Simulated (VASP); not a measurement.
# SnBi3 (Fm-3m) in VASP: a series of runs

SnBi3 is run at these levels: r2SCAN; tasks: single point.

Program: VASP 6.6.1. These are calculated values, not measurements. Logs are shortened: lines on timing, memory, paths and dates and some standing lists are left out, and cuts for length are marked.

**1. The cell of the first run**

The structure is cubic, space group Fm-3m (No. 225). The conventional cell has a = 7.525 Å, b = 7.525 Å, c = 7.525 Å, α = 90.00°, β = 90.00°, γ = 90.00°. Sn (site symmetry m-3m) has 14 Bi at 3.26 to 3.76 Å within 4.3 Å. Bi (site symmetry -43m) has 4 Sn at 3.26 Å and 10 Bi at 3.26 to 3.76 Å within 4.3 Å. Within 4.3 Å of Bi (site symmetry m-3m) lie 8 Bi at 3.26 Å and 6 Sn at 3.76 Å.

**2. Single point, r2SCAN (26.63 Å³/atom)**

POSCAR reads:

```
SnBi3
1.0
    0.0000000000      3.7625125541      3.7625125541
    3.7625125541      0.0000000000      3.7625125541
    3.7625125541      3.7625125541      0.0000000000
Sn Bi
1 3
Direct
    0.0000000000      0.0000000000      0.0000000000
    0.2500000000      0.2500000000      0.2500000000
    0.7500000000      0.7500000000      0.7500000000
    0.5000000000      0.5000000000      0.5000000000
```

INCAR.step1 reads:

```
  ALGO = Normal
  EDIFF = 1E-4
  ENCUT = 520
  GGA = PE
  ISMEAR = 0
  LASPH = True
  LCHARG = False
  LREAL = False
  LWAVE = True
  NBANDS = 38
  NELM = 60
  PREC = Accurate
  SIGMA = 0.1
```

INCAR.step2 reads:

```
  ALGO = Normal
  EDIFF = 1E-6
  ENCUT = 520
  ISIF = 2
  ISMEAR = 0
  ISTART = 1
  LASPH = True
  LCHARG = False
  LMIXTAU = True
  LREAL = False
  LWAVE = False
  METAGGA = R2SCAN
  NBANDS = 38
  NELM = 60
  PREC = Accurate
  SIGMA = 0.1
```

KPOINTS reads:

```
k-points
0
Gamma
  10 10 10
```

Potentials or basis: VASP PAW PBE potentials, release 64 (Sn_d, Bi_d).

Launch:

```console
> cat potpaw_PBE.64/Sn_d/POTCAR potpaw_PBE.64/Bi_d/POTCAR > POTCAR
> cp INCAR.step1 INCAR
> mpirun -np 1 vasp_std > vasp.out
> cp INCAR.step2 INCAR
> mpirun -np 1 vasp_std > vasp.out
```

OUTCAR:

```text
EDIFF = 1E-6
   ENCUT = 520
   ISIF = 2
   ISMEAR = 0
   ISTART = 1
   LASPH = True
   LREAL = False
   METAGGA = R2SCAN
   NELM = 60
   PREC = Accurate

 ion  position               nearest neighbor table
   1  0.000  0.000  0.000-   3 3.26   3 3.26   3 3.26   2 3.26   2 3.26   2 3.26   3 3.26   2 3.26
                             4 3.76   4 3.76   4 3.76   4 3.76   4 3.76   4 3.76
   2  0.250  0.250  0.250-   1 3.26   1 3.26   1 3.26   4 3.26   4 3.26   4 3.26   4 3.26   1 3.26
                             3 3.76   3 3.76   3 3.76   3 3.76   3 3.76   3 3.76
   3  0.750  0.750  0.750-   4 3.26   4 3.26   4 3.26   1 3.26   1 3.26   1 3.26   4 3.26   1 3.26
                             2 3.76   2 3.76   2 3.76   2 3.76   2 3.76   2 3.76
   4  0.500  0.500  0.500-   2 3.26   2 3.26   2 3.26   3 3.26   3 3.26   3 3.26   3 3.26   2 3.26
                             1 3.76   1 3.76   1 3.76   1 3.76   1 3.76   1 3.76

  LATTYP: Found a face centered cubic cell.
 ALAT       =     7.5250251082

  Lattice vectors:

 A1 = (   0.0000000000,   3.7625125541,   3.7625125541)
 A2 = (   3.7625125541,   0.0000000000,   3.7625125541)
 A3 = (   3.7625125541,   3.7625125541,   0.0000000000)

Analysis of symmetry for initial positions (statically):
=====================================================================
 Subroutine PRICEL returns:
 Original cell was already a primitive cell.

 Routine SETGRP: Setting up the symmetry group for a
 face centered cubic supercell.

 Subroutine GETGRP returns: Found 48 space group operations
 (whereof 48 operations were pure point group operations)
 out of a pool of 48 trial point group operations.

The static configuration has the point symmetry O_h .

Analysis of symmetry for dynamics (positions and initial velocities):
=====================================================================
 Subroutine PRICEL returns:
 Original cell was already a primitive cell.

 Routine SETGRP: Setting up the symmetry group for a
 face centered cubic supercell.

 Subroutine GETGRP returns: Found 48 space group operations
 (whereof 48 operations were pure point group operations)
 out of a pool of 48 trial point group operations.

The dynamic configuration has the point symmetry O_h .

 Subroutine INISYM returns: Found 48 space group operations
 (whereof 48 operations are pure point group operations),
 and found     1 'primitive' translations

----------------------------------------------------------------------------------------

                                     Primitive cell

  volume of cell :     106.5280

  direct lattice vectors                    reciprocal lattice vectors
     0.000000000  3.762512554  3.762512554    -0.132889922  0.132889922  0.132889922
     3.762512554  0.000000000  3.762512554     0.132889922 -0.132889922  0.132889922
     3.762512554  3.762512554  0.000000000     0.132889922  0.132889922 -0.132889922

  length of vectors
     5.320996283  5.320996283  5.320996283     0.230172097  0.230172097  0.230172097

  position of ions in fractional coordinates (direct lattice)
     0.000000000  0.000000000  0.000000000
     0.250000000  0.250000000  0.250000000
     0.750000000  0.750000000  0.750000000
     0.500000000  0.500000000  0.500000000

  ion indices of the primitive-cell ions
   primitive index   ion index
                 1           1
                 2           2
                 3           3
                 4           4

----------------------------------------------------------------------------------------

 KPOINTS: k-points

Automatic generation of k-mesh.
 Grid dimensions read from file:
 generate k-points for:   10   10   10

 Generating k-lattice:

  Cartesian coordinates                     Fractional coordinates (reciprocal lattice)
    -0.013288992  0.013288992  0.013288992     0.100000000  0.000000000  0.000000000
     0.013288992 -0.013288992  0.013288992     0.000000000  0.100000000  0.000000000
     0.013288992  0.013288992 -0.013288992     0.000000000  0.000000000  0.100000000

  Length of vectors
     0.023017210  0.023017210  0.023017210

  Shift w.r.t. Gamma in fractional coordinates (k-lattice)
     0.000000000  0.000000000  0.000000000

 Subroutine IBZKPT returns following result:
 ===========================================

 Found     47 irreducible k-points:

 Following reciprocal coordinates:
            Coordinates               Weight
  0.000000  0.000000  0.000000      1.000000
  0.100000  0.000000  0.000000      8.000000
  0.200000  0.000000  0.000000      8.000000
  0.300000  0.000000  0.000000      8.000000
  0.400000  0.000000  0.000000      8.000000
  0.500000  0.000000  0.000000      4.000000
[... 16 lines left out ...]
  0.300000  0.300000  0.000000      6.000000
  0.400000  0.300000  0.000000     24.000000
 [... further k-points ...]
   k-points           NKPTS =     47   k-points in BZ     NKDIM =     47   number of bands    NBANDS=     38
   number of dos      NEDOS =    301   number of ions     NIONS =      4
   total plane-waves  NPLWV =  64000
   dimension x,y,z NGX =    40 NGY =   40 NGZ =   40
   dimension x,y,z NGXF=    80 NGYF=   80 NGZF=   80
   ions per type =               1   3
   NGX,Y,Z   is equivalent  to a cutoff of  12.50, 12.50, 12.50 a.u.
   NGXF,Y,Z  is equivalent  to a cutoff of  24.99, 24.99, 24.99 a.u.
 SYSTEM =  unknown system
   PREC   = accura    normal or accurate (medium, high low for compatibility)
   ISTART =      1    job   : 0-new  1-cont  2-samecut
   ICHARG =      0    charge: 1-file 2-atom 10-const
   ISPIN  =      1    spin polarized calculation?
   LNONCOLLINEAR =      F non collinear calculations
   LSORBIT =      F    spin-orbit coupling
   LASPH  =      T    aspherical Exc in radial PAW
   ENCUT  =  520.0 eV  38.22 Ry    6.18 a.u.   9.89  9.89  9.89*2*pi/ulx,y,z
   NELM   =     60;   NELMIN=  2; NELMDL=  0     # of ELM steps
   EDIFF  = 0.1E-05   stopping-criterion for ELM
   LREAL  =      F    real-space projection
   EDIFFG = 0.1E-04   stopping-criterion for IOM
   NSW    =      0    number of steps for IOM
   IBRION =     -1    ionic relax: 0-MD 1-quasi-New 2-CG
   NFREE  =      0    steps in history (QN), initial steepest desc. (CG)
   ISIF   =      2    stress and relaxation
   ISYM   =      2    0-nonsym 1-usesym 2-fastsym
   POTIM  = 0.5000    time-step for ionic-motion
   TEBEG  =    0.0;   TEEND  =   0.0 temperature during run
   PSTRESS=    0.0 pullay stress
   NELECT =      59.0000    total number of electrons
   NUPDOWN=      -1.0000    fix difference up-down
   EMIN   =  10.00;   EMAX   =-10.00  energy-range for DOS
   EFERMI =   0.00;   METHOD = LEGACY
   ISMEAR =     0;   SIGMA  =   0.10  broadening in eV -4-tet -1-fermi 0-gaus
   EFERMI_NEDOS =   21; number of points for ismear=-14 and -15
   IALGO  =     38    algorithm
   IMIX   =      4    mixing-type and parameters
     AMIX     =   0.40;   BMIX     =  1.00
     AMIX_MAG =   1.60;   BMIX_MAG =  1.00
  volume/ion in A,a.u.               =      26.63       179.72
  Fermi-wavevector in a.u.,A,eV,Ry     =   1.344428  2.540601 24.592348  1.807487
  Thomas-Fermi vector in A             =   2.472422
   LORBIT       =      0    0 simple, 1 ext, 2 COOP (PROOUT), +10 PAW based schemes
   METAGGA = R2SCAN    functional components
   LHFCALC =     F    Hartree Fock is set to
   AEXX    =    0.0000 exact exchange contribution
   IVDW    =     0    specifies the selected vdW correction
   LEPSILON=     F    determine dielectric tensor
   LRPA    =     F    only Hartree local field effects (RPA)
 non-spin polarized calculation
 Gauss-broadening in eV      SIGMA  =   0.10
  energy-cutoff  :      520.00
  volume of cell :      106.53
 maximum number of plane-waves:      2884
   NGX = 19   NGY = 19   NGZ = 19

 number of electron      59.0000009 magnetization

 Free energy of the ion-electron system (eV)
  ---------------------------------------------------
  ext. energy  EPLUGINS =         0.00000000
  ---------------------------------------------------
  free energy    TOTEN  =      -198.91511273 eV

  energy without entropy =     -198.90296584  energy(sigma->0) =     -198.90903928

 E-fermi :   9.5162     XC(G=0): -11.7916

 val. band max:        9.4969887632   @ k =   0.3000   0.2000   0.0000
 cond. band min:       9.5258349172   @ k =  -0.3000   0.2000   0.0000
 fundamental gap:      0.0288461539
 Fermi energy:         9.5162409236

 k-point     1 :       0.0000    0.0000    0.0000
  band No.  band energies     occupation
      1     -14.3751      2.00000
      2     -14.3751      2.00000
      3     -14.3751      2.00000
      4     -14.3648      2.00000
      5     -14.3648      2.00000
      6     -14.2390      2.00000
[... 30 lines left out ...]
     37      16.6712      0.00000
     38      16.6712      0.00000

 k-point     2 :       0.1000    0.0000    0.0000
  band No.  band energies     occupation
      1     -14.3782      2.00000
      2     -14.3782      2.00000
      3     -14.3765      2.00000
      4     -14.3605      2.00000
      5     -14.3605      2.00000
      6     -14.2370      2.00000
[... 30 lines left out ...]
     37      16.4736      0.00000
     38      16.4736      0.00000

 k-point     3 :       0.2000    0.0000    0.0000
  band No.  band energies     occupation
      1     -14.3864      2.00000
      2     -14.3864      2.00000
      3     -14.3791      2.00000
      4     -14.3482      2.00000
      5     -14.3482      2.00000
      6     -14.2318      2.00000
[... 30 lines left out ...]
     37      15.7837      0.00000
     38      15.7837      0.00000

 k-point     4 :       0.3000    0.0000    0.0000
  band No.  band energies     occupation
      1     -14.3957      2.00000
      2     -14.3957      2.00000
      3     -14.3781      2.00000
      4     -14.3310      2.00000
      5     -14.3310      2.00000
      6     -14.2252      2.00000
[... 30 lines left out ...]
     37      15.7522      0.00000
     38      15.7522      0.00000
[... 703 lines left out ...]
      4     -14.3295      2.00000
      5     -14.3270      2.00000
      6     -14.2275      2.00000
[... 30 lines left out ...]
     37      15.6936      0.00000
     38      16.8090      0.00000

 k-point    23 :       0.3000    0.3000    0.0000
  band No.  band energies     occupation
      1     -14.4083      2.00000
      2     -14.4083      2.00000
      3     -14.3498      2.00000
      4     -14.3341      2.00000
      5     -14.3240      2.00000
      6     -14.2328      2.00000
[... 30 lines left out ...]
     37      14.2082      0.00000
     38      17.6906      0.00000

 k-point    24 :       0.4000    0.3000    0.0000
  band No.  band energies     occupation
      1     -14.4127      2.00000
      2     -14.4105      2.00000
      3     -14.3506      2.00000
      4     -14.3300      2.00000
      5     -14.3102      2.00000
      6     -14.2228      2.00000
[... 30 lines left out ...]
     37      14.7848      0.00000
     38      17.4133      0.00000

 [... further k-points ...]

------------------------ aborting loop because EDIFF is reached ----------------------------------------

  FORCE on cell =-STRESS in cart. coord.  units (eV):
  Direction    XX          YY          ZZ          XY          YZ          ZX
  --------------------------------------------------------------------------------------
  -------------------------------------------------------------------------------------
  Total        6.0838162      6.0838162      6.0838162      0.0000000      0.0000000     -0.0000000
  in kB       91.5003597     91.5003597     91.5003597      0.0000000      0.0000000     -0.0000000
  external PRESSURE =      91.5003597 kB  Pullay stress =       0.0000000 kB

 VOLUME and BASIS-vectors are now :
 -----------------------------------------------------------------------------
  energy-cutoff  :      520.00
  volume of cell :      106.53
      direct lattice vectors                 reciprocal lattice vectors
     0.000000000  3.762512554  3.762512554    -0.132889922  0.132889922  0.132889922
     3.762512554  0.000000000  3.762512554     0.132889922 -0.132889922  0.132889922
     3.762512554  3.762512554  0.000000000     0.132889922  0.132889922 -0.132889922

 POSITION                                       TOTAL-FORCE (eV/Angst)
 -----------------------------------------------------------------------------------
      0.00000      0.00000      0.00000         0.000000      0.000000     -0.000000
      1.88126      1.88126      1.88126         0.000000      0.000000      0.000000
      5.64377      5.64377      5.64377        -0.000000     -0.000000     -0.000000
      3.76251      3.76251      3.76251         0.000000      0.000000     -0.000000
 -----------------------------------------------------------------------------------
    total drift:                               -0.000000      0.000000      0.000000

  FREE ENERGIE OF THE ION-ELECTRON SYSTEM (eV)
  ---------------------------------------------------
  free  energy   TOTEN  =      -198.9151127267 eV

  energy  without entropy=     -198.9029658385  energy(sigma->0) =     -198.90903928
```

Run time: 4.3 min. Hardware: 1 thread of Intel Xeon 6975P-C (Granite Rapids), shared host; peak memory 0.35 GiB.

What came out:

```yaml
Free_energy: -198.9151 eV
Pressure: 9.2 GPa
Band_gap_on_the_k_mesh: zero (an odd number of electrons rules out a gap without spin polarisation)
```

Levels at points of the mesh, in eV from the Fermi level:
| k point | band 27 | band 28 | band 29 | band 30 | band 31 | band 32 | band 33 | band 34 |
| --- | --- | --- | --- | --- | --- | --- | --- | --- |
| (0.00, 0.00, 0.00) | -2.85 | -2.61 | -2.61 | -2.61 | -1.71 | -1.71 | -1.71 | 3.93 |
| (0.50, 0.00, 0.00) | -3.35 | -3.35 | -1.01 | -0.79 | 2.17 | 2.17 | 2.73 | 2.73 |
| (0.50, 0.50, 0.00) | -0.04 | 0.55 | 1.07 | 1.07 | 1.62 | 1.62 | 2.07 | 2.79 |

Caveat: the cell stands under pressure; the PAW data sets were made with another functional, which shifts forces and pressure a little; spin-orbit coupling is left out, which moves the levels of the heavy elements.

**3. Single point, r2SCAN (27.54 Å³/atom)**

This run uses another cell than the first one, of 27.54 Å³/atom.

POSCAR reads:

```
SnBi3
1.0
    0.0000000000      3.8047915148      3.8047915148
    3.8047915148      0.0000000000      3.8047915148
    3.8047915148      3.8047915148      0.0000000000
Sn Bi
1 3
Direct
    0.0000000000      0.0000000000      0.0000000000
    0.2500000000      0.2500000000      0.2500000000
    0.7500000000      0.7500000000      0.7500000000
    0.5000000000      0.5000000000      0.5000000000
```

INCAR.step1 reads:

```
PREC     = Accurate       # precision mode
ENCUT    = 520            # plane-wave cutoff, eV
ISMEAR   = 0              # smearing method
SIGMA    = 0.1            # smearing width, eV
LREAL    = F              # projectors in reciprocal space
LASPH    = T              # aspherical terms in the spheres
NELM     = 100            # most SCF steps
NBANDS   = 38             # bands
GGA      = PE             # functional
ALGO     = Normal         # electronic algorithm
EDIFF    = 1E-4           # SCF threshold, eV
LWAVE    = T              # write WAVECAR
LCHARG   = F              # write CHGCAR
```

INCAR.step2 reads:

```
PREC     = Accurate       # precision mode
ENCUT    = 520            # plane-wave cutoff, eV
EDIFF    = 1E-7           # SCF threshold, eV
ISMEAR   = 0              # smearing method
SIGMA    = 0.1            # smearing width, eV
LREAL    = F              # projectors in reciprocal space
LASPH    = T              # aspherical terms in the spheres
NELM     = 100            # most SCF steps
ALGO     = Normal         # electronic algorithm
ISIF     = 2              # what is computed and relaxed
LWAVE    = F              # write WAVECAR
LCHARG   = F              # write CHGCAR
METAGGA  = R2SCAN         # meta-GGA
LMIXTAU  = T            
NBANDS   = 38             # bands
ISTART   = 1
```

KPOINTS reads:

```
regular mesh
0
Gamma
  10 10 10
```

Potentials or basis: VASP PAW PBE potentials, release 64 (Sn_d, Bi_d).

Launch:

```console
> cat potpaw_PBE.64/Sn_d/POTCAR potpaw_PBE.64/Bi_d/POTCAR > POTCAR
> cp INCAR.step1 INCAR
> mpirun -np 1 vasp_std > vasp.out
> cp INCAR.step2 INCAR
> mpirun -np 1 vasp_std > vasp.out
```

OUTCAR:

```text
PREC = Accurate
   ENCUT = 520
   EDIFF = 1E-7
   ISMEAR = 0
   LREAL = F
   LASPH = T
   NELM = 100
   ISIF = 2
   METAGGA = R2SCAN
   ISTART = 1

 ion  position               nearest neighbor table
   1  0.000  0.000  0.000-   2 3.30   3 3.30   3 3.30   3 3.30   3 3.30   2 3.30   2 3.30   2 3.30
                             4 3.80   4 3.80   4 3.80   4 3.80   4 3.80   4 3.80
   2  0.250  0.250  0.250-   1 3.30   4 3.30   1 3.30   1 3.30   1 3.30   4 3.30   4 3.30   4 3.30
[... 1190 lines left out ...]
  --------------------------------------------------------------------------------------
  -------------------------------------------------------------------------------------
  Total        4.2689470      4.2689470      4.2689470     -0.0000000     -0.0000000      0.0000000
  in kB       62.0881545     62.0881545     62.0881545     -0.0000000     -0.0000000      0.0000000
  external PRESSURE =      62.0881545 kB  Pullay stress =       0.0000000 kB

 VOLUME and BASIS-vectors are now :
 -----------------------------------------------------------------------------
  energy-cutoff  :      520.00
  volume of cell :      110.16
      direct lattice vectors                 reciprocal lattice vectors
     0.000000000  3.804791515  3.804791515    -0.131413245  0.131413245  0.131413245
     3.804791515  0.000000000  3.804791515     0.131413245 -0.131413245  0.131413245
     3.804791515  3.804791515  0.000000000     0.131413245  0.131413245 -0.131413245

 POSITION                                       TOTAL-FORCE (eV/Angst)
 -----------------------------------------------------------------------------------
      0.00000      0.00000      0.00000        -0.000000      0.000000      0.000000
      1.90240      1.90240      1.90240         0.000000      0.000000      0.000000
      5.70719      5.70719      5.70719        -0.000000     -0.000000     -0.000000
      3.80479      3.80479      3.80479        -0.000000      0.000000      0.000000
 -----------------------------------------------------------------------------------
    total drift:                               -0.000000      0.000000      0.000000

  FREE ENERGIE OF THE ION-ELECTRON SYSTEM (eV)
  ---------------------------------------------------
  free  energy   TOTEN  =      -199.0902844196 eV

  energy  without entropy=     -199.0770344642  energy(sigma->0) =     -199.08365944
```

OSZICAR.step1:

```text
N       E                     dE             d eps       ncg     rms          rms(c)
DAV:   1     0.696396106177E+03    0.69640E+03   -0.30058E+04  3592   0.214E+03
DAV:   2     0.722484239597E+02   -0.62415E+03   -0.61272E+03  3578   0.581E+02
DAV:   3    -0.106287966715E+02   -0.82877E+02   -0.81200E+02  4108   0.210E+02
DAV:   4    -0.146140397535E+02   -0.39852E+01   -0.39701E+01  4022   0.487E+01
DAV:   5    -0.148043633610E+02   -0.19032E+00   -0.19029E+00  5208   0.962E+00    0.162E+00
DAV:   6    -0.147769223286E+02    0.27441E-01   -0.82001E-02  4410   0.283E+00    0.867E-01
DAV:   7    -0.147714190850E+02    0.55032E-02   -0.40609E-02  4364   0.178E+00    0.252E-01
DAV:   8    -0.147712576207E+02    0.16146E-03   -0.29014E-03  4310   0.507E-01    0.879E-02
DAV:   9    -0.147713216502E+02   -0.64029E-04   -0.22516E-04  3112   0.122E-01
   1 F= -.14771322E+02 E0= -.14763749E+02  d E =-.151461E-01
```

Run time: 5.6 min. Hardware: 1 thread of Intel Xeon 6975P-C (Granite Rapids), shared host; peak memory 0.36 GiB.

What came out:

| Quantity | Value |
| --- | --- |
| Free energy | -199.0903 eV |
| Pressure | 6.2 GPa |
| Band gap on the k mesh | zero (an odd number of electrons rules out a gap without spin polarisation) |

Caveat: the cell stands under pressure; the PAW data sets were made with another functional, which shifts forces and pressure a little; spin-orbit coupling is left out, which moves the levels of the heavy elements.

(Continued in part 2 of 2.)

The gap in the log of VASP goes by the Fermi energy; the results here count the filled bands.